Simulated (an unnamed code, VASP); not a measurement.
## Sn in two plane-wave programs

Wanted: the spread between two codes on one cell, functional and k mesh. The structure shown is the end of the unnamed-code relaxation below.

Calculated with the unnamed code; plane waves, with VASP 6.6.1 beside it; PBEsol.

### Step 1. The structure

The structure is tetragonal, space group I4_1/amd (No. 141). The conventional cell has a = 4.809 Å, b = 4.809 Å, c = 6.269 Å, α = 90.00°, β = 90.00°, γ = 90.00°. Nearest to Sn lie 4 Sn at 2.87 Å. That group holds within 0.01 Å; judged at 0.001 Å it is C2/m (No. 12).

### Step 2. The unnamed code: relaxation, PBEsol

The unnamed code runs on its PAW soft_1 files.

This run makes the geometry at which the two programs are then compared.

input.yaml reads:

```yaml
crystal:
  lattice:
    - [0.0, 3.400453889, 3.1687973738]
    - [3.400453889, 0.0, 3.1687973738]
    - [3.400453889, 3.400453889, 0.0]
  atoms:
    - { symbol: Sn, position: [0.4999121175, 0.4999121175, 0.4998806648] }
    - { symbol: Sn, position: [0.7500878825, 0.7500878825, 0.7501193352] }
  conventional_axes: [[-1, 1, 1], [1, -1, 1], [1, 1, -1]]
kpoints:
  mp_grid: { grid: [12, 12, 12], shift: [0.5, 0.5, 0.5] }
hamiltonian:
  xc: pbesol
  pseudopotentials: { kind: paw, paw: { folder: soft_1 }, xc_functional: pbe }
scf:
  occupations: { method: gaussian, width: 0.015 }
output:
  forces: true
  stress: true
  eigenvalues: true
relax:
  adjacent_minimum: "off"
  f_tol: 0.001
  max_steps: 60
  cell: { stress_tol: 0.01, fix: [a, b, angles] }
```

Command:

```console
dft run input.yaml --threads 4 --pin off --max-ram 10240MiB --backend cpu --events-out ev --progress --plain --runs-dir out
```

Numbers of over 12 decimals in the logs are rounded to 6 here.

The log of the run:

```text
Engine: dft, x86_64-unknown-linux-gnu
Pseudopotentials: kind: paw
Pseudopotential: Sn, paw, valence charge 14, recommended cutoff 420 eV (normal), soft_1/Sn.paw
Functional definition: PBEsol
  exchange = pbesol_x
  correlation = pbesol_c
Crystal: 2 atoms, lattice volume = 73.282 Å³
Basis set: ecut = 420 eV, 1415 PW (Γ), exchange–correlation on 64×64×72 points (8 copies of the dense FFT grid, shifted against one another)
Bands: 18, of which v1, the nominal top of the filled ones, is band 14 counted from 1 (13 counted from 0)
Symmetry: 4 space group operations
Space group: C2/m (ITA 12), of the structure as read, at distance tolerance 4.2e-5 Å
k-points: 468 of 1728
Non-local potential: Sn, projectors of the file, l = 0: 2, l = 1: 2, l = 2: 2, l = 3: 1
PAW form: soft (Blöchl's): semilocal exchange-correlation on the pseudo side does not see the compensation charge
PAW frozen core: Sn, regenerated for the run's functional, and the local potential with it (the file was generated under x = pbe(κ = 0.804, μ = 0.219515), c = pbe(β = 0.066725))
PAW one-centre angular grid: Sn, 590 points (default); XC on 64 Gauss nodes
Initial density: superposition of atomic densities (chi_scale 0.1, normalization cell)
Initial wavefunctions: pseudopotential atomic-orbital guess
Functional: x = pbesol(κ = 0.804, μ = 0.123457), c = pbesol(β = 0.046)
SCF iter   1: F=—  HF=-11899.670349 eV  |F-HF|=—  |Δ(HF+E_count)|=         —  Δρ=1.98e-2  dr2=3.08e-1  ethr=3.10e-3  ⟨swp⟩=6.1  Hψ=45993  notcnv=0
preconditioner: auto → none  [insulator: Δε(μ)=0.035 eV  Ē_g=19.684 eV  σ=0.015 eV  W_gap=0.90  n_scr=14 (ndim 8)  ℏωp=23.0 eV  f_vac=0.016  D(μ)=0.09/eV (n_scr^D=0)  ε∞_Penn≈2.4]
SCF iter   2: F=—  HF=-11899.612654 eV  |F-HF|=—  |Δ(HF+E_count)|=   5.77e-2  Δρ=8.97e-3  dr2=5.78e-2  ethr=1.10e-3  ⟨swp⟩=2.0  Hψ=14013  notcnv=0  defer=1
SCF iter   3: F=—  HF=-11899.605905 eV  |F-HF|=—  |Δ(HF+E_count)|=   6.75e-3  Δρ=7.71e-4  dr2=2.66e-4  ethr=2.07e-4  ⟨swp⟩=2.8  Hψ=12124  notcnv=0  defer=1
SCF iter   4: F=—  HF=-11899.606071 eV  |F-HF|=—  |Δ(HF+E_count)|=   1.66e-4  Δρ=3.13e-4  dr2=3.27e-5  ethr=9.51e-7  ⟨swp⟩=2.0  Hψ=15226  notcnv=0  defer=1
SCF iter   5: F=—  HF=-11899.606076 eV  |F-HF|=—  |Δ(HF+E_count)|=   4.41e-6  Δρ=4.24e-5  dr2=1.17e-6  ethr=1.17e-7  ⟨swp⟩=2.0  Hψ=14978  notcnv=0  defer=1
SCF iter   6: F=-11899.606075 eV  HF=-11899.606075 eV  |F-HF|=7.83e-9  |Δ(HF+E_count)|=   3.93e-7  Δρ=6.93e-6  dr2=3.89e-8  ethr=3.57e-10  ⟨swp⟩=7.7  Hψ=41978  notcnv=0
SCF 1 converged in 6 iterations: F = -11899.606075 eV  dr2 = 3.89e-8
  greatest PAW one-centre occupation: 0.991 electrons in one spin orbital (limit 2), on the Sn atom at site 1 (counted from 0), in its partial waves of l = 2
relax step   1: F+E_penalty+E_count = -11899.60607529 eV  Δ(F+E_penalty+E_count) = +0.000e0 eV  max|allowed force component| = 4.250e-3 eV/Å  Δτ_max = 0.0000 Å  P = -1.777 GPa  Ω = 73.282 Å³  fix = [a, b, alpha, beta, gamma]  reactions: a -2.406, b -2.406 GPa; alpha +0.039, beta +0.039, gamma +0.014 GPa/rad  (6 SCF iters, dr2 threshold 1.00e-7 eV, accepted)
[...]
relax step   2: F+E_penalty+E_count = -11899.60738176 eV  Δ(F+E_penalty+E_count) = -1.306e-3 eV  max|allowed force component| = 5.237e-3 eV/Å  Δτ_max = 0.0012 Å  P = -1.460 GPa  Ω = 72.566 Å³  energy of the carried Pulay correction = +2.808e-5 eV  fix = [a, b, alpha, beta, gamma]  reactions: a -2.165, b -2.165 GPa; alpha +0.020, beta +0.020, gamma -0.005 GPa/rad  (3 SCF iters, dr2 threshold 2.00e-7 eV, accepted)
[...]
relax step   3: F+E_penalty+E_count = -11899.60738814 eV  Δ(F+E_penalty+E_count) = -6.384e-6 eV  max|allowed force component| = 8.462e-3 eV/Å  Δτ_max = 0.0016 Å  P = -1.422 GPa  Ω = 72.480 Å³  energy of the carried Pulay correction = +3.145e-5 eV  fix = [a, b, alpha, beta, gamma]  reactions: a -2.136, b -2.136 GPa; alpha +0.051, beta +0.051, gamma +0.016 GPa/rad  (4 SCF iters, dr2 threshold 6.12e-9 eV, accepted)
[...]
relax step   4: F+E_penalty+E_count = -11899.60740064 eV  Δ(F+E_penalty+E_count) = -1.250e-5 eV  max|allowed force component| = 1.774e-3 eV/Å  Δτ_max = 0.0012 Å  P = -1.426 GPa  Ω = 72.491 Å³  energy of the carried Pulay correction = +3.102e-5 eV  fix = [a, b, alpha, beta, gamma]  reactions: a -2.139, b -2.139 GPa; alpha +0.028, beta +0.028, gamma +0.000 GPa/rad  (4 SCF iters, dr2 threshold 4.47e-9 eV, accepted)
[...]
relax step   5: F+E_penalty+E_count = -11899.60740118 eV  Δ(F+E_penalty+E_count) = -5.375e-7 eV  max|allowed force component| = 1.596e-5 eV/Å  Δτ_max = 0.0002 Å  P = -1.426 GPa  Ω = 72.491 Å³  energy of the carried Pulay correction = +3.103e-5 eV  fix = [a, b, alpha, beta, gamma]  reactions: a -2.139, b -2.139 GPa; alpha +0.032, beta +0.032, gamma +0.002 GPa/rad  (4 SCF iters, dr2 threshold 1.97e-10 eV, accepted)
[...]
relax step   6: F+E_penalty+E_count = -11899.60737085 eV  Δ(F+E_penalty+E_count) = +3.033e-5 eV  max|allowed force component| = 1.570e-5 eV/Å  Δτ_max = 0.0000 Å  P = -1.426 GPa  Ω = 72.491 Å³  fix = [a, b, alpha, beta, gamma]  reactions: a -2.139, b -2.139 GPa; alpha +0.032, beta +0.032, gamma +0.002 GPa/rad  stress off target by 4.51e-4 GPa on what of the cell is left free  SCF on the basis re-selected at this cell (its energy is not comparable with the rows above)  (5 SCF iters)
basis re-selected at this cell: Δ(F+E_penalty+E_count) = +3.033e-5 eV, ΔP = -0.000 GPa vs the last step (what re-selecting the basis moved, of the pressure what is left beyond the Pulay correction that the steps carried, after the strain that the cell walked since its last selection, with what the two solves' SCF thresholds leave and, on support functions, any second-order correction that the steps lacked; it is no m [...]
SCF converged after 5 iterations
Free energy (F): -11899.607371 eV
Harris-Foulkes:  -11899.607371 eV  (|F-HF|=5.46e-12)
Internal energy: -11899.607339 eV  (E = F + TS)
E sigma→0 (E₀):  -11899.607355 eV
Entropy (-TS):   -0.000032 eV (-0.016 meV/atom)
Fermi energy:    7.015033 eV
--- Per-component energies (eV) ---
  E_band       = -267.172218
  E_kinetic    = 335.741866
  E_local      = -2690.125955  (includes V_loc(G=0)·N_el)
  E_nonlocal   = 293.648135
  E_hartree    = 1300.718807
  E_xc         = -248.444053
  E_vxc        = -159.602853  (∫ρ·V_xc dr)
  E_paw        = -8592.418102  (= ΣΔE_a)
  E_vpaw       = -648.271621  (= ΣTr[D̂ρ^β])
  E_aug_tail   = 0.000584  (compensation charges beyond the density's cutoff)
  E_ewald      = -2299.298300
  E_core_change = 0.569679  (= ΣΔE_core)
  E_smearing   = -0.000032  (= −TS)
  E_closure    = -0.000000  (closes the sum)
  Σ components = -11899.607371   (vs F -11899.607371, Δ=0.00e0)
--- Forces (eV/Å), atoms counted from 1 ---
  atom   1  Sn     0.00001570     0.00001570    -0.00000091
  atom   2  Sn    -0.00001570    -0.00001570     0.00000091
  max |Σ_I F_I| component: 0.00e0 eV/Å
--- Stress (GPa, compression-positive) ---
       -2.139318      -0.002088      -0.031715
       -0.002088      -2.139318      -0.031715
       -0.031715      -0.031715      -0.000451
  P = ⅓ Tr σ = -1.4264 GPa (-14.264 kbar)
--- Band table (eV; the first three rows and the last of 468) ---
  k-point 0: bands = [... 10 lower, -3.2207, 5.6534, 6.8934, 7.0075, 7.4046, 8.9796, 9.3146, 9.3366]
  k-point 1: bands = [... 10 lower, -3.1395, 4.9121, 6.8123, 6.9516, 7.4628, 9.4019, 9.4175, 9.5451]
  k-point 2: bands = [... 10 lower, -2.9349, 3.8572, 6.5376, 6.5652, 7.4953, 9.6867, 9.8668, 10.3118]
  k-point 467: bands = [... 10 lower, -1.6723, 0.8838, 5.1773, 6.0567, 7.4157, 10.0318, 10.5051, 12.8178]
--- Relaxed structure (5 steps of the walk, 5 accepted, 1 SCFs on fresh bases) ---
  F+E_penalty+E_count = -11899.60737085 eV   max|allowed force component| = 1.570e-5 eV/Å   (the final SCF, on the basis selected at the relaxed cell)
  cell:  # Å, volume = 72.4909 Å³
    - [0, 3.400453889, 3.134584]
    - [3.400453889, 0, 3.134584]
    - [3.400453889, 3.400453889, 0]
  atoms:
    - { symbol: Sn, position: [0.499995, 0.499995, 0.499888] }
    - { symbol: Sn, position: [0.750005, 0.750005, 0.750112] }
```

It took 21 s on 4 threads of Intel Xeon Platinum 8581C at 2.30GHz (Emerald Rapids), shared host; peak memory 0.83 GiB.

(Continued in part 2 of 3.)

[Lines on the potential files, build, host, timing and source positions are cut from VASP's logs without a mark.]

[Logs are printed without paths, hosts, clocks, repeated set-up lines and the standing remarks that a program may print on its own settings, such as how far it seeks lower states.]

[Hosts, paths, dates, database ids (printed as entryN), source tags and the programs' standing remarks are cut or masked in the printed files.]

[VASP runs that did not converge can be left out without a line of their own.]
